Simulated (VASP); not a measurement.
# VPt (P4/mmm) in VASP: a series of runs

Runs on VPt. Level: r2SCAN. Tasks: single point.

Program: VASP 6.6.1. These are calculated values, not measurements. Logs are shortened: lines on timing, memory, paths and dates and some standing lists are left out, and cuts for length are marked.

## Step 1: The cell of the first run

Symmetry: P4/mmm, No. 123, tetragonal system. Conventional cell: a = 2.578 Å, b = 2.578 Å, c = 3.707 Å, α = 90.00°, β = 90.00°, γ = 90.00°. Within 3.4 Å of V (site symmetry 4/mmm) lie 4 V at 2.58 Å and 8 Pt at 2.60 Å. Within 3.4 Å of Pt (site symmetry 4/mmm) lie 4 Pt at 2.58 Å and 8 V at 2.60 Å.

## Step 2: Single point, r2SCAN (12.32 Å³/atom)

The input, POSCAR:

```
VPt
1.0
    2.5781788872      0.0000000000      0.0000000000
    0.0000000000      2.5781788872      0.0000000000
    0.0000000000      0.0000000000      3.7071225220
V Pt
1 1
Direct
    0.5000000000      0.5000000000      0.5000000000
    0.0000000000      0.0000000000      0.0000000000
```

The input, INCAR.step1:

```
ALGO = Normal
EDIFF = 1E-4
ENCUT = 520
GGA = PE
ISMEAR = 0
LASPH = True
LCHARG = False
LREAL = False
LWAVE = True
NBANDS = 18
NELM = 60
PREC = Accurate
SIGMA = 0.1
```

The input, INCAR.step2:

```
ALGO = Normal
EDIFF = 1E-7
ENCUT = 520
ISIF = 2
ISMEAR = 0
ISTART = 1
LASPH = True
LCHARG = True
LELF = True
LMIXTAU = True
LREAL = False
LVHAR = True
LWAVE = False
METAGGA = R2SCAN
NBANDS = 18
NELM = 60
PREC = Accurate
SIGMA = 0.1
```

The input, KPOINTS:

```
k-points
0
Gamma
  16 16 12
```

Potentials or basis: VASP PAW PBE potentials, release 64 (V_sv, Pt).

Started as:

```
$ cat potpaw_PBE.64/V_sv/POTCAR potpaw_PBE.64/Pt/POTCAR > POTCAR
$ cp INCAR.step1 INCAR
$ mpirun -np 1 vasp_std > vasp.out
$ cp INCAR.step2 INCAR
$ mpirun -np 1 vasp_std > vasp.out
```

OUTCAR:

```text
EDIFF = 1E-7
   ENCUT = 520
   ISIF = 2
   ISMEAR = 0
   ISTART = 1
   LASPH = True
   LREAL = False
   METAGGA = R2SCAN
   NELM = 60
   PREC = Accurate

 ion  position               nearest neighbor table
   1  0.500  0.500  0.500-   2 2.60   2 2.60   2 2.60   2 2.60   2 2.60   2 2.60   2 2.60   2 2.60

   2  0.000  0.000  0.000-   1 2.60   1 2.60   1 2.60   1 2.60   1 2.60   1 2.60   1 2.60   1 2.60

  LATTYP: Found a simple tetragonal cell.
 ALAT       =     2.5781788872
 C/A-ratio  =     1.4378841361

  Lattice vectors:

 A1 = (   2.5781788872,   0.0000000000,   0.0000000000)
 A2 = (   0.0000000000,   2.5781788872,   0.0000000000)
 A3 = (   0.0000000000,   0.0000000000,   3.7071225220)

Analysis of symmetry for initial positions (statically):
=====================================================================
 Subroutine PRICEL returns:
 Original cell was already a primitive cell.

 Routine SETGRP: Setting up the symmetry group for a
 simple tetragonal supercell.

 Subroutine GETGRP returns: Found 16 space group operations
 (whereof 16 operations were pure point group operations)
 out of a pool of 16 trial point group operations.

The static configuration has the point symmetry D_4h.

Analysis of symmetry for dynamics (positions and initial velocities):
=====================================================================
 Subroutine PRICEL returns:
 Original cell was already a primitive cell.

 Routine SETGRP: Setting up the symmetry group for a
 simple tetragonal supercell.

 Subroutine GETGRP returns: Found 16 space group operations
 (whereof 16 operations were pure point group operations)
 out of a pool of 16 trial point group operations.

The dynamic configuration has the point symmetry D_4h.

 Subroutine INISYM returns: Found 16 space group operations
 (whereof 16 operations are pure point group operations),
 and found     1 'primitive' translations

----------------------------------------------------------------------------------------

                                     Primitive cell

  volume of cell :      24.6413

  direct lattice vectors                    reciprocal lattice vectors
[... 79 lines left out ...]
   ISTART =      1    job   : 0-new  1-cont  2-samecut
   ICHARG =      0    charge: 1-file 2-atom 10-const
   ISPIN  =      1    spin polarized calculation?
   LNONCOLLINEAR =      F non collinear calculations
   LSORBIT =      F    spin-orbit coupling
   LASPH  =      T    aspherical Exc in radial PAW
   ENCUT  =  520.0 eV  38.22 Ry    6.18 a.u.   4.79  4.79  6.89*2*pi/ulx,y,z
   NELM   =     60;   NELMIN=  2; NELMDL=  0     # of ELM steps
   EDIFF  = 0.1E-06   stopping-criterion for ELM
   LREAL  =      F    real-space projection
   EDIFFG = 0.1E-05   stopping-criterion for IOM
   NSW    =      0    number of steps for IOM
   IBRION =     -1    ionic relax: 0-MD 1-quasi-New 2-CG
   NFREE  =      0    steps in history (QN), initial steepest desc. (CG)
   ISIF   =      2    stress and relaxation
   ISYM   =      2    0-nonsym 1-usesym 2-fastsym
   POTIM  = 0.5000    time-step for ionic-motion
   TEBEG  =    0.0;   TEEND  =   0.0 temperature during run
   PSTRESS=    0.0 pullay stress
   NELECT =      23.0000    total number of electrons
   NUPDOWN=      -1.0000    fix difference up-down
   EMIN   =  10.00;   EMAX   =-10.00  energy-range for DOS
   EFERMI =   0.00;   METHOD = LEGACY
   ISMEAR =     0;   SIGMA  =   0.10  broadening in eV -4-tet -1-fermi 0-gaus
   EFERMI_NEDOS =   21; number of points for ismear=-14 and -15
   IALGO  =     38    algorithm
   IMIX   =      4    mixing-type and parameters
     AMIX     =   0.40;   BMIX     =  1.00
     AMIX_MAG =   1.60;   BMIX_MAG =  1.00
  volume/ion in A,a.u.               =      12.32        83.14
  Fermi-wavevector in a.u.,A,eV,Ry     =   1.599913  3.023398 34.827137  2.559722
  Thomas-Fermi vector in A             =   2.697131
   LORBIT       =      0    0 simple, 1 ext, 2 COOP (PROOUT), +10 PAW based schemes
   METAGGA = R2SCAN    functional components
   LHFCALC =     F    Hartree Fock is set to
   AEXX    =    0.0000 exact exchange contribution
   IVDW    =     0    specifies the selected vdW correction
   LEPSILON=     F    determine dielectric tensor
   LRPA    =     F    only Hartree local field effects (RPA)
 non-spin polarized calculation
 Gauss-broadening in eV      SIGMA  =   0.10
  energy-cutoff  :      520.00
  volume of cell :       24.64
 maximum number of plane-waves:       676
 NGX is ok and might be reduce to    20
   NGX =  9   NGY =  9   NGZ = 13

 number of electron      23.0000002 magnetization

 Free energy of the ion-electron system (eV)
  ---------------------------------------------------
  ext. energy  EPLUGINS =         0.00000000
  ---------------------------------------------------
  free energy    TOTEN  =       -66.42417207 eV

  energy without entropy =      -66.41769272  energy(sigma->0) =      -66.42093239

 E-fermi :  13.5129     XC(G=0): -15.3995

 val. band max:       13.5125731108   @ k =   0.4375   0.1875   0.0000
 cond. band min:      13.5181422056   @ k =   0.1250   0.0625   0.0833
 fundamental gap:      0.0055690948
 Fermi energy:        13.5129275738

 k-point     1 :       0.0000    0.0000    0.0000
  band No.  band energies     occupation
      1     -53.4357      2.00000
      2     -26.3527      2.00000
      3     -25.7182      2.00000
      4     -25.7182      2.00000
      5       2.4486      2.00000
      6       5.3463      2.00000
[... 481 lines left out ...]
      5       6.5743      2.00000
      6       6.9409      2.00000
[... 10 lines left out ...]
     17      27.1645      0.00000
     18      27.2694      0.00000

 [... further k-points ...]

------------------------ aborting loop because EDIFF is reached ----------------------------------------

  FORCE on cell =-STRESS in cart. coord.  units (eV):
  Direction    XX          YY          ZZ          XY          YZ          ZX
  --------------------------------------------------------------------------------------
  -------------------------------------------------------------------------------------
  Total        7.2046019      7.2046019      7.1979556      0.0000000      0.0000000      0.0000000
  in kB      468.4438437    468.4438437    468.0116984      0.0000000      0.0000000      0.0000000
  external PRESSURE =     468.2997953 kB  Pullay stress =       0.0000000 kB

 VOLUME and BASIS-vectors are now :
 -----------------------------------------------------------------------------
  energy-cutoff  :      520.00
  volume of cell :       24.64
      direct lattice vectors                 reciprocal lattice vectors
     2.578178887  0.000000000  0.000000000     0.387870681  0.000000000  0.000000000
     0.000000000  2.578178887  0.000000000     0.000000000  0.387870681  0.000000000
     0.000000000  0.000000000  3.707122522     0.000000000  0.000000000  0.269750998

 POSITION                                       TOTAL-FORCE (eV/Angst)
 -----------------------------------------------------------------------------------
      1.28909      1.28909      1.85356         0.000000      0.000000      0.000000
      0.00000      0.00000      0.00000         0.000000      0.000000      0.000000
 -----------------------------------------------------------------------------------
    total drift:                               -0.000000      0.000000      0.000000

  FREE ENERGIE OF THE ION-ELECTRON SYSTEM (eV)
  ---------------------------------------------------
  free  energy   TOTEN  =       -66.4241720676 eV

  energy  without entropy=      -66.4176927162  energy(sigma->0) =      -66.42093239
```

Run time: 3.2 min. Hardware: 1 thread of Intel Xeon 6975P-C (Granite Rapids), shared host; peak memory 0.25 GiB.

Results:

* Free energy: -66.4242 eV
* Pressure: 46.8 GPa
* Band gap on the k mesh: zero (an odd number of electrons rules out a gap without spin polarisation)

Caveat: the cell stands under pressure; the PAW data sets were made with another functional, which shifts forces and pressure a little; spin-orbit coupling is left out, which moves the levels of the heavy elements.

## Step 3: Single point, r2SCAN (12.74 Å³/atom)

This run uses another cell than the first one, of 12.74 Å³/atom.

The input, POSCAR:

```
VPt
1.0
    2.6056045567      0.0000000000      0.0000000000
    0.0000000000      2.6056045567      0.0000000000
    0.0000000000      0.0000000000      3.7532262505
V Pt
1 1
Direct
    0.5000000000      0.5000000000      0.5000000000
    0.0000000000      0.0000000000      0.0000000000
```

The input, INCAR.step1:

```
SYSTEM = VPt
ALGO = Normal
EDIFF = 1E-4
ENCUT = 520
GGA = PE
ISMEAR = 0
LASPH = .TRUE.
LCHARG = .FALSE.
LREAL = .FALSE.
LWAVE = .TRUE.
NBANDS = 18
NELM = 60
PREC = Accurate
SIGMA = 0.1
```

The input, INCAR.step2:

```
SYSTEM = VPt
ALGO = Normal
EDIFF = 1E-6
ENCUT = 520
ISIF = 2
ISMEAR = 0
ISTART = 1
LASPH = .TRUE.
LCHARG = .TRUE.
LELF = .TRUE.
LMIXTAU = .TRUE.
LREAL = .FALSE.
LVHAR = .TRUE.
LWAVE = .FALSE.
METAGGA = R2SCAN
NBANDS = 18
NELM = 60
PREC = Accurate
SIGMA = 0.1
```

The input, KPOINTS:

```
k-points
0
G
  16 16 12
  0 0 0
```

Potentials or basis: VASP PAW PBE potentials, release 64 (V_sv, Pt).

Started as:

```
$ cat potpaw_PBE.64/V_sv/POTCAR potpaw_PBE.64/Pt/POTCAR > POTCAR
$ cp INCAR.step1 INCAR
$ mpirun -np 1 vasp_std > vasp.out
$ cp INCAR.step2 INCAR
$ mpirun -np 1 vasp_std > vasp.out
```

Run time: 2.4 min. Hardware: 1 thread of Intel Xeon 6975P-C (Granite Rapids), shared host; peak memory 0.26 GiB.

Results (log left out):

```yaml
Free_energy: -66.6306 eV
Pressure: 32.2 GPa
Band_gap_on_the_k_mesh: zero (an odd number of electrons rules out a gap without spin polarisation)
```

Levels at points of the mesh, in eV from the Fermi level:
```tsv
k point	band 9	band 10	band 11	band 12	band 13	band 14	band 15	band 16
(0.00, 0.00, 0.00)	-3.49	-1.52	-1.47	0.25	2.21	2.65	2.65	2.88
(0.50, 0.00, 0.00)	-3.72	-2.41	-2.09	-1.56	0.96	1.51	2.65	4.54
(0.50, 0.50, 0.00)	0.62	1.25	2.43	2.43	2.52	2.61	2.61	3.49
(0.00, 0.00, 0.50)	-2.89	-2.89	-2.28	-1.35	-0.17	1.06	1.06	2.68
(0.50, 0.00, 0.50)	-3.21	-0.98	-0.66	-0.05	0.97	2.24	2.42	2.71
(0.50, 0.50, 0.50)	-2.83	-2.09	-2.09	0.62	1.14	3.49	8.91	8.91
```

Caveat: the cell stands under pressure; the PAW data sets were made with another functional, which shifts forces and pressure a little; spin-orbit coupling is left out, which moves the levels of the heavy elements.

(Part 1 of 2 ends here.)
